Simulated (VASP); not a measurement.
Something may be wrong with this VASP 6.6.1 calculation of BPO4.

Contents of INCAR:

```
PREC = Accurate ; ENCUT = 520
EDIFF = 1E-7 ; ISMEAR = 0
SIGMA = 0.05 ; LREAL = F
LASPH = T ; NELM = 91
ALGO = Normal ; ISIF = 2
LWAVE = F ; LCHARG = F
GGA = MK ; LUSE_VDW = T
AGGAC = 0.0 ; PARAM1 = 0.1234
PARAM2 = 1.0 ; IBRION = 3
NSW = 30 ; EDIFFG = -0.005
POTIM = 5.0
```

The input KPOINTS:

```
regular mesh
0
Gamma
  9 9 9
```

The input POSCAR:

```
BPO4
1.0
   -2.1660000000      2.1660000000      3.3200000000
    2.1660000000     -2.1660000000      3.3200000000
    2.1660000000      2.1660000000     -3.3200000000
P O B
1 4 1
Direct
    0.0065490000      0.0015480000      0.0016320000
    0.0038870000      0.6096980000      0.8756030000
    0.8733860000      0.9948670000      0.6035080000
    0.7252530000      0.1273460000      0.1160900000
    0.3949020000      0.2637080000      0.3965830000
    0.7488490000      0.2509630000      0.4985650000
```

Potentials or basis: VASP PAW PBE potentials, release 54 (P, O, B).

Launch:

```bash
$ cat potpaw_PBE.54/P/POTCAR potpaw_PBE.54/O/POTCAR potpaw_PBE.54/B/POTCAR > POTCAR
$ mpirun -np 1 vasp_std > vasp.out
```

OUTCAR:

```text
PREC = Accurate
   ENCUT = 520
   EDIFF = 1E-7
   ISMEAR = 0
   LREAL = F
   LASPH = T
   NELM = 91
   ISIF = 2
   GGA = MK
   IBRION = 3
   NSW = 30
   EDIFFG = -0.005
   POTIM = 5.0

 ion  position               nearest neighbor table
   1  0.007  0.002  0.002-   5 1.53   2 1.54   3 1.54   4 1.58
   2  0.004  0.610  0.876-   6 1.43   1 1.54
   3  0.873  0.995  0.604-   6 1.44   1 1.54
[... 819 lines left out ...]
  -------------------------------------------------------------------------------------
  Total       -2.8420449    -52.2989542    -15.9729307      3.0797166    -19.9583677     22.7352099
  in kB      -73.0847120  -1344.8957079   -410.7524957     79.1965662   -513.2401487    584.6481391
  external PRESSURE =    -609.5776385 kB  Pullay stress =       0.0000000 kB

 VOLUME and BASIS-vectors are now :
 -----------------------------------------------------------------------------
  energy-cutoff  :      520.00
  volume of cell :       62.30
      direct lattice vectors                 reciprocal lattice vectors
    -2.166000000  2.166000000  3.320000000     0.000000000  0.230840259  0.150602410
     2.166000000 -2.166000000  3.320000000     0.230840259  0.000000000  0.150602410
     2.166000000  2.166000000 -3.320000000     0.230840259  0.230840259  0.000000000

 POSITION                                       TOTAL-FORCE (eV/Angst)
 -----------------------------------------------------------------------------------
      0.47177     -0.98727     -0.92389        -5.698894    -14.146748    -10.956042
      3.98569      1.30982      0.17167        -5.335512     18.729528     -8.228493
      1.04004      1.94959      3.37993       -30.481383      0.417030    -20.359171
     -2.36858      1.63479      3.99533        42.600354    -14.185727     34.462263
      1.64261     -0.00282     -0.32594        -1.858702     -8.257301     37.585489
     -0.46707      2.58669      2.03271         0.774138     17.443218    -32.504046
 -----------------------------------------------------------------------------------
    total drift:                                2.143416     14.665603      7.221409

  FREE ENERGIE OF THE ION-ELECTRON SYSTEM (eV)
  ---------------------------------------------------
  free  energy   TOTEN  =        50.4261456141 eV

  energy  without entropy=       50.4268420297  energy(sigma->0) =       50.42649382

Total vdW correction in eV:      4.9369972
```

On the terminal:

```text
POSCAR found type information on POSCAR P O B
[... 52 lines left out ...]

 soft stop encountered!  aborting job ...
 deleting file STOPCAR
```

What happened, and what is wrong with the input?

The run was cut off at its time limit. The input holds a flaw that was put in on purpose: ionic step far too long (POTIM = 5; IBRION = 3).

Run time: the optB86b-vdW relaxation behind this (6 atoms in its input) was stopped at its time limit after 5.5 min of wall time on one MPI rank of Intel Xeon 6975P-C (Granite Rapids). The host was shared, so the time is rough.
